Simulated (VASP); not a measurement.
# K3BrCl2 (P-3m1) in VASP: a series of runs

K3BrCl2 is run at these levels: PBEsol; tasks: single point.

All numbers are computed with VASP 6.6.1; they aren't measurements. Logs are shortened: lines on timing, memory, paths and dates and some standing lists are left out, and cuts for length are marked.

### 1 The cell of the first run

Symmetry: P-3m1, No. 164, trigonal system. The conventional cell has a = 4.481 Å, b = 4.481 Å, c = 10.992 Å, α = 90.00°, β = 90.00°, γ = 120.00°. K (site symmetry -3m) has 6 Cl at 3.14 Å within 4.1 Å. K (site symmetry 3m) has 3 Cl at 3.14 Å and 3 Br at 3.24 Å within 4.1 Å. Within 4.3 Å of Br (site symmetry -3m) lie 6 K at 3.24 Å. Cl (site symmetry 3m) has 6 K at 3.14 Å within 4.1 Å.

### 2 Single point, PBEsol

The input, INCAR:

```
SYSTEM = K3BrCl2
PREC = Accurate ; ENCUT = 520
EDIFF = 1E-6 ; ISMEAR = 0
SIGMA = 0.01 ; LREAL = .FALSE.
LASPH = .TRUE. ; NELM = 80
ALGO = Normal ; ISIF = 2
LWAVE = .FALSE. ; LCHARG = .FALSE.
GGA = PS ; NBANDS = 33
```

The input, KPOINTS:

```
Automatic mesh
0
G
  6 6 2
  0 0 0
```

The input, POSCAR:

```
K3BrCl2
1.0
    4.4810612055      0.0000000000      0.0000000000
   -2.2405306028      3.8807125206      0.0000000000
    0.0000000000      0.0000000000     10.9918538027
K Br Cl
3 1 2
Direct
    0.0000000000      0.0000000000      0.5000000000
    0.3333333333      0.6666666667      0.1769820000
    0.6666666667      0.3333333333      0.8230180000
    0.0000000000      0.0000000000      0.0000000000
    0.3333333333      0.6666666667      0.6616930000
    0.6666666667      0.3333333333      0.3383070000
```

Potentials or basis: VASP PAW PBE potentials, release 64 (K_sv, Br, Cl).

Started as:

```sh
cat potpaw_PBE.64/K_sv/POTCAR potpaw_PBE.64/Br/POTCAR potpaw_PBE.64/Cl/POTCAR > POTCAR
mpirun -np 1 vasp_std > vasp.out
```

OUTCAR:

```text
SYSTEM = K3BrCl2
   PREC = Accurate
   ENCUT = 520
   EDIFF = 1E-6
   ISMEAR = 0
   LREAL = .FALSE.
   LASPH = .TRUE.
   NELM = 80
   ISIF = 2
   GGA = PS

 ion  position               nearest neighbor table
   1  0.000  0.000  0.500-   5 3.14   6 3.14   6 3.14   5 3.14   6 3.14   5 3.14
   2  0.333  0.667  0.177-   6 3.14   6 3.14   6 3.14   4 3.24   4 3.24   4 3.24
   3  0.667  0.333  0.823-   5 3.14   5 3.14   5 3.14   4 3.24   4 3.24   4 3.24
   4  0.000  0.000  0.000-   2 3.24   3 3.24   3 3.24   2 3.24   3 3.24   2 3.24
   5  0.333  0.667  0.662-   3 3.14   3 3.14   3 3.14   1 3.14   1 3.14   1 3.14
   6  0.667  0.333  0.338-   2 3.14   2 3.14   2 3.14   1 3.14   1 3.14   1 3.14

  LATTYP: Found a hexagonal cell.
 ALAT       =     4.4810612055
 C/A-ratio  =     2.4529577479

  Lattice vectors:

 A1 = (   4.4810612055,   0.0000000000,   0.0000000000)
 A2 = (  -2.2405306028,   3.8807125206,   0.0000000000)
 A3 = (   0.0000000000,   0.0000000000,  10.9918538027)

Analysis of symmetry for initial positions (statically):
=====================================================================
 Subroutine PRICEL returns:
 Original cell was already a primitive cell.

 Routine SETGRP: Setting up the symmetry group for a
 hexagonal supercell.

 Subroutine GETGRP returns: Found 12 space group operations
 (whereof 12 operations were pure point group operations)
 out of a pool of 24 trial point group operations.

The static configuration has the point symmetry D_3d.

Analysis of symmetry for dynamics (positions and initial velocities):
=====================================================================
 Subroutine PRICEL returns:
 Original cell was already a primitive cell.

 Routine SETGRP: Setting up the symmetry group for a
 hexagonal supercell.

 Subroutine GETGRP returns: Found 12 space group operations
 (whereof 12 operations were pure point group operations)
 out of a pool of 24 trial point group operations.

The dynamic configuration has the point symmetry D_3d.

 Subroutine INISYM returns: Found 12 space group operations
 (whereof 12 operations are pure point group operations),
 and found     1 'primitive' translations

----------------------------------------------------------------------------------------

                                     Primitive cell

  volume of cell :     191.1452

  direct lattice vectors                    reciprocal lattice vectors
     4.481061205  0.000000000  0.000000000     0.223161424  0.128842319  0.000000000
    -2.240530603  3.880712521  0.000000000     0.000000000  0.257684638  0.000000000
     0.000000000  0.000000000 10.991853803     0.000000000  0.000000000  0.090976465

  length of vectors
     4.481061205  4.481060929 10.991853803     0.257684622  0.257684638  0.090976465

  position of ions in fractional coordinates (direct lattice)
     0.000000000  0.000000000  0.500000000
     0.333333333  0.666666667  0.176982000
     0.666666667  0.333333333  0.823018000
     0.000000000  0.000000000  0.000000000
     0.333333333  0.666666667  0.661693000
     0.666666667  0.333333333  0.338307000

  ion indices of the primitive-cell ions
   primitive index   ion index
                 1           1
                 2           2
                 3           3
                 4           4
                 5           5
                 6           6

----------------------------------------------------------------------------------------

 KPOINTS: Automatic mesh

Automatic generation of k-mesh.
 Grid dimensions read from file:
 generate k-points for:    6    6    2

 Generating k-lattice:

  Cartesian coordinates                     Fractional coordinates (reciprocal lattice)
     0.037193571  0.021473720  0.000000000     0.166666667 -0.000000000  0.000000000
     0.000000000  0.042947440  0.000000000     0.000000000  0.166666667  0.000000000
     0.000000000  0.000000000  0.045488232     0.000000000  0.000000000  0.500000000

  Length of vectors
     0.042947437  0.042947440  0.045488232

  Shift w.r.t. Gamma in fractional coordinates (k-lattice)
     0.000000000  0.000000000  0.000000000

 Subroutine IBZKPT returns following result:
 ===========================================

 Found     14 irreducible k-points:

 Following reciprocal coordinates:
            Coordinates               Weight
  0.000000  0.000000  0.000000      1.000000
  0.166667  0.000000  0.000000      6.000000
  0.333333  0.000000  0.000000      6.000000
  0.500000  0.000000  0.000000      3.000000
  0.166667  0.166667  0.000000      6.000000
  0.333333  0.166667  0.000000     12.000000
  0.333333  0.333333  0.000000      2.000000
  0.000000  0.000000  0.500000      1.000000
  0.166667  0.000000  0.500000      6.000000
  0.333333  0.000000  0.500000      6.000000
  0.500000  0.000000  0.500000      3.000000
  0.166667  0.166667  0.500000      6.000000
  0.333333  0.166667  0.500000     12.000000
  0.333333  0.333333  0.500000      2.000000
   k-points           NKPTS =     14   k-points in BZ     NKDIM =     14   number of bands    NBANDS=     33
   number of dos      NEDOS =    301   number of ions     NIONS =      6
   total plane-waves  NPLWV = 108864
   dimension x,y,z NGX =    36 NGY =   36 NGZ =   84
   dimension x,y,z NGXF=    72 NGYF=   72 NGZF=  168
   ions per type =               3   1   2
   NGX,Y,Z   is equivalent  to a cutoff of  13.36, 13.36, 12.70 a.u.
   NGXF,Y,Z  is equivalent  to a cutoff of  26.71, 26.71, 25.41 a.u.
 SYSTEM =  K3BrCl2
   PREC   = accura    normal or accurate (medium, high low for compatibility)
   ISTART =      0    job   : 0-new  1-cont  2-samecut
   ICHARG =      2    charge: 1-file 2-atom 10-const
   ISPIN  =      1    spin polarized calculation?
   LNONCOLLINEAR =      F non collinear calculations
   LSORBIT =      F    spin-orbit coupling
   LASPH  =      T    aspherical Exc in radial PAW
   ENCUT  =  520.0 eV  38.22 Ry    6.18 a.u.   8.33  8.33 20.44*2*pi/ulx,y,z
   NELM   =     80;   NELMIN=  2; NELMDL= -5     # of ELM steps
   EDIFF  = 0.1E-05   stopping-criterion for ELM
   LREAL  =      F    real-space projection
[... 7 lines left out ...]
   TEBEG  =    0.0;   TEEND  =   0.0 temperature during run
   PSTRESS=    0.0 pullay stress
   NELECT =      48.0000    total number of electrons
   NUPDOWN=      -1.0000    fix difference up-down
   EMIN   =  10.00;   EMAX   =-10.00  energy-range for DOS
   EFERMI =   0.00;   METHOD = LEGACY
   ISMEAR =     0;   SIGMA  =   0.01  broadening in eV -4-tet -1-fermi 0-gaus
   EFERMI_NEDOS =   21; number of points for ismear=-14 and -15
   IALGO  =     38    algorithm
   IMIX   =      4    mixing-type and parameters
     AMIX     =   0.40;   BMIX     =  1.00
     AMIX_MAG =   1.60;   BMIX_MAG =  1.00
  volume/ion in A,a.u.               =      31.86       214.99
  Fermi-wavevector in a.u.,A,eV,Ry     =   1.032843  1.951790 14.514203  1.066764
  Thomas-Fermi vector in A             =   2.167060
   LORBIT       =      0    0 simple, 1 ext, 2 COOP (PROOUT), +10 PAW based schemes
   GGA     = PS    functional components
   LHFCALC =     F    Hartree Fock is set to
   AEXX    =    0.0000 exact exchange contribution
   IVDW    =     0    specifies the selected vdW correction
   LEPSILON=     F    determine dielectric tensor
   LRPA    =     F    only Hartree local field effects (RPA)
 non-spin polarized calculation
 Gauss-broadening in eV      SIGMA  =   0.01
  energy-cutoff  :      520.00
  volume of cell :      191.15
 maximum number of plane-waves:      5188
 NGX is ok and might be reduce to    36
   NGX = 17   NGY = 17   NGZ = 41

 number of electron      47.9999999 magnetization

 Free energy of the ion-electron system (eV)
  ---------------------------------------------------
  ext. energy  EPLUGINS =         0.00000000
  ---------------------------------------------------
  free energy    TOTEN  =       -20.49007340 eV

  energy without entropy =      -20.49007340  energy(sigma->0) =      -20.49007340

 E-fermi :  -1.4251     XC(G=0):  -7.7749

 val. band max:       -1.4915389448   @ k =   0.0000   0.0000   0.0000
 cond. band min:       3.0614374495   @ k =   0.0000   0.0000   0.0000
 fundamental gap:      4.5529763944
 Fermi energy:        -1.4250686609

 k-point     1 :       0.0000    0.0000    0.0000
  band No.  band energies     occupation
      1     -28.9847      2.00000
      2     -28.9432      2.00000
      3     -28.9405      2.00000
      4     -14.1905      2.00000
      5     -14.1240      2.00000
      6     -13.8841      2.00000
[... 25 lines left out ...]
     32       6.3891      0.00000
     33       7.1505      0.00000

 k-point     2 :       0.1667    0.0000    0.0000
  band No.  band energies     occupation
      1     -28.9829      2.00000
      2     -28.9415      2.00000
      3     -28.9391      2.00000
      4     -14.1602      2.00000
      5     -14.1250      2.00000
      6     -13.8861      2.00000
[... 25 lines left out ...]
     32       6.6640      0.00000
     33       7.3826      0.00000

 k-point     3 :       0.3333    0.0000    0.0000
  band No.  band energies     occupation
      1     -28.9793      2.00000
      2     -28.9379      2.00000
      3     -28.9363      2.00000
      4     -14.1678      2.00000
      5     -14.0919      2.00000
      6     -13.8354      2.00000
[... 25 lines left out ...]
     32       7.7084      0.00000
     33       7.7110      0.00000

 k-point     4 :       0.5000    0.0000    0.0000
  band No.  band energies     occupation
      1     -28.9775      2.00000
      2     -28.9359      2.00000
      3     -28.9350      2.00000
      4     -14.1858      2.00000
      5     -14.0776      2.00000
      6     -13.7790      2.00000
[... 313 lines left out ...]
     32       7.6671      0.00000
     33       7.6905      0.00000

 k-point    13 :       0.3333    0.1667    0.5000
  band No.  band energies     occupation
      1     -28.9775      2.00000
      2     -28.9360      2.00000
      3     -28.9350      2.00000
      4     -14.1661      2.00000
      5     -14.0707      2.00000
      6     -13.8188      2.00000
[... 25 lines left out ...]
     32       7.7581      0.00000
     33       7.9973      0.00000

 k-point    14 :       0.3333    0.3333    0.5000
  band No.  band energies     occupation
      1     -28.9766      2.00000
      2     -28.9347      2.00000
      3     -28.9347      2.00000
      4     -14.1094      2.00000
      5     -14.1094      2.00000
      6     -13.8222      2.00000
[... 25 lines left out ...]
     32       7.5037      0.00000
     33       7.7922      0.00000

------------------------ aborting loop because EDIFF is reached ----------------------------------------

  FORCE on cell =-STRESS in cart. coord.  units (eV):
  Direction    XX          YY          ZZ          XY          YZ          ZX
  --------------------------------------------------------------------------------------
  -------------------------------------------------------------------------------------
  Total        0.1013033      0.1013033      0.1125708     -0.0000000      0.0000000     -0.0000000
  in kB        0.8491237      0.8491235      0.9435679     -0.0000000      0.0000000     -0.0000000
  external PRESSURE =       0.8806050 kB  Pullay stress =       0.0000000 kB

 VOLUME and BASIS-vectors are now :
 -----------------------------------------------------------------------------
  energy-cutoff  :      520.00
  volume of cell :      191.15
      direct lattice vectors                 reciprocal lattice vectors
     4.481061205  0.000000000  0.000000000     0.223161424  0.128842319  0.000000000
    -2.240530603  3.880712521  0.000000000     0.000000000  0.257684638  0.000000000
     0.000000000  0.000000000 10.991853803     0.000000000  0.000000000  0.090976465

 POSITION                                       TOTAL-FORCE (eV/Angst)
 -----------------------------------------------------------------------------------
      0.00000      0.00000      5.49593         0.000000      0.000000     -0.000000
     -0.00000      2.58714      1.94536        -0.000000      0.000000      0.011218
      2.24053      1.29357      9.04649         0.000000      0.000000     -0.011218
      0.00000      0.00000      0.00000         0.000000      0.000000     -0.000000
     -0.00000      2.58714      7.27323        -0.000000     -0.000000     -0.006549
      2.24053      1.29357      3.71862         0.000000      0.000000      0.006549
 -----------------------------------------------------------------------------------
    total drift:                                0.000000     -0.000000      0.000000

  FREE ENERGIE OF THE ION-ELECTRON SYSTEM (eV)
  ---------------------------------------------------
  free  energy   TOTEN  =       -20.4900733989 eV

  energy  without entropy=      -20.4900733989  energy(sigma->0) =      -20.49007340
```

Wall time 2.7 min (1 thread of Intel Xeon 8481C, shared host); peak memory 0.35 GiB.

Results:

| Property | Result |
| --- | --- |
| Free energy | -20.4901 eV |
| Pressure | 0.1 GPa |
| Largest force | 0.011 eV/Å |
| Band gap on the k mesh | 4.55 eV |

Forces on the atoms (eV/Å):
```
K    0.000  0.000  0.000
K    0.000  0.000  0.011
K    0.000  0.000 -0.011
Br   0.000  0.000  0.000
Cl   0.000  0.000 -0.007
Cl   0.000  0.000  0.007
```

Levels at points of the mesh, in eV from the valence-band top:
| k point | band 22 | band 23 | band 24 | band 25 | band 26 | band 27 |
| --- | --- | --- | --- | --- | --- | --- |
| (0.00, 0.00, 0.00) | -0.26 | 0.00 | 0.00 | 4.55 | 6.35 | 6.47 |
| (0.50, 0.00, 0.00) | -0.66 | -0.41 | -0.21 | 5.86 | 6.89 | 7.03 |
| (0.00, 0.00, 0.50) | -0.50 | -0.01 | -0.01 | 5.20 | 5.25 | 6.83 |
| (0.50, 0.00, 0.50) | -0.73 | -0.43 | -0.21 | 6.27 | 6.35 | 6.85 |

Caveat: the PAW data sets were made with another functional, which shifts forces and pressure a little.

### 3 Single point, PBEsol

This run uses another cell than the first one, of 32.73 Å³/atom.

The input, INCAR:

```
  PREC = Accurate
  ENCUT = 520
  EDIFF = 1E-7
  ISMEAR = 0
  SIGMA = 0.01
  LREAL = F
  LASPH = T
  NELM = 80
  ALGO = Normal
  ISIF = 2
  LWAVE = F
  LCHARG = F
  GGA = PS
  NBANDS = 33
```

The input, KPOINTS:

```
Automatic mesh
0
Gamma
  6 6 2
```

POSCAR, as its differences from that of step 2:

```diff
@@ -2,5 +2,5 @@
 1.0
-    4.4810612055      0.0000000000      0.0000000000
-   -2.2405306028      3.8807125206      0.0000000000
-    0.0000000000      0.0000000000     10.9918538027
+    4.5216160000      0.0000000000      0.0000000000
+   -2.2608080000      3.9158340000      0.0000000000
+    0.0000000000      0.0000000000     11.0913330000
 K Br Cl
```

Potentials or basis: VASP PAW PBE potentials, release 64 (K_sv, Br, Cl).

Started as:

```sh
cat potpaw_PBE.64/K_sv/POTCAR potpaw_PBE.64/Br/POTCAR potpaw_PBE.64/Cl/POTCAR > POTCAR
mpirun -np 1 vasp_std > vasp.out
```

It took 2.9 min on 1 thread of Intel Xeon 8481C, shared host; peak memory 0.35 GiB.

It converged, with:

```
Free energy            : -20.4865 eV
Pressure               : -0.4 GPa
Largest force          : 0.006 eV/Å
Band gap on the k mesh : 4.47 eV
```

Forces in eV/Å, atoms in the order of the input:
```
K    0.000  0.000  0.000
K    0.000  0.000  0.005
K    0.000  0.000 -0.005
Br   0.000  0.000  0.000
Cl   0.000  0.000 -0.006
Cl   0.000  0.000  0.006
```

Levels at points of the mesh, in eV from the valence-band top:
```tsv
k point	band 20	band 21	band 22	band 23	band 24	band 25	band 26	band 27	band 28	band 29
(0.00, 0.00, 0.00)	-0.59	-0.59	-0.26	0.00	0.00	4.47	6.27	6.38	7.46	7.75
(0.50, 0.00, 0.00)	-0.77	-0.74	-0.64	-0.40	-0.20	5.89	6.84	6.98	7.48	7.66
(0.00, 0.00, 0.50)	-0.57	-0.57	-0.49	-0.01	-0.01	5.10	5.15	6.77	7.42	7.76
(0.50, 0.00, 0.50)	-0.77	-0.73	-0.70	-0.42	-0.20	6.28	6.37	6.79	7.48	7.72
```

Caveat: the PAW data sets were made with another functional, which shifts forces and pressure a little.

(Part 1 of 3 ends here.)
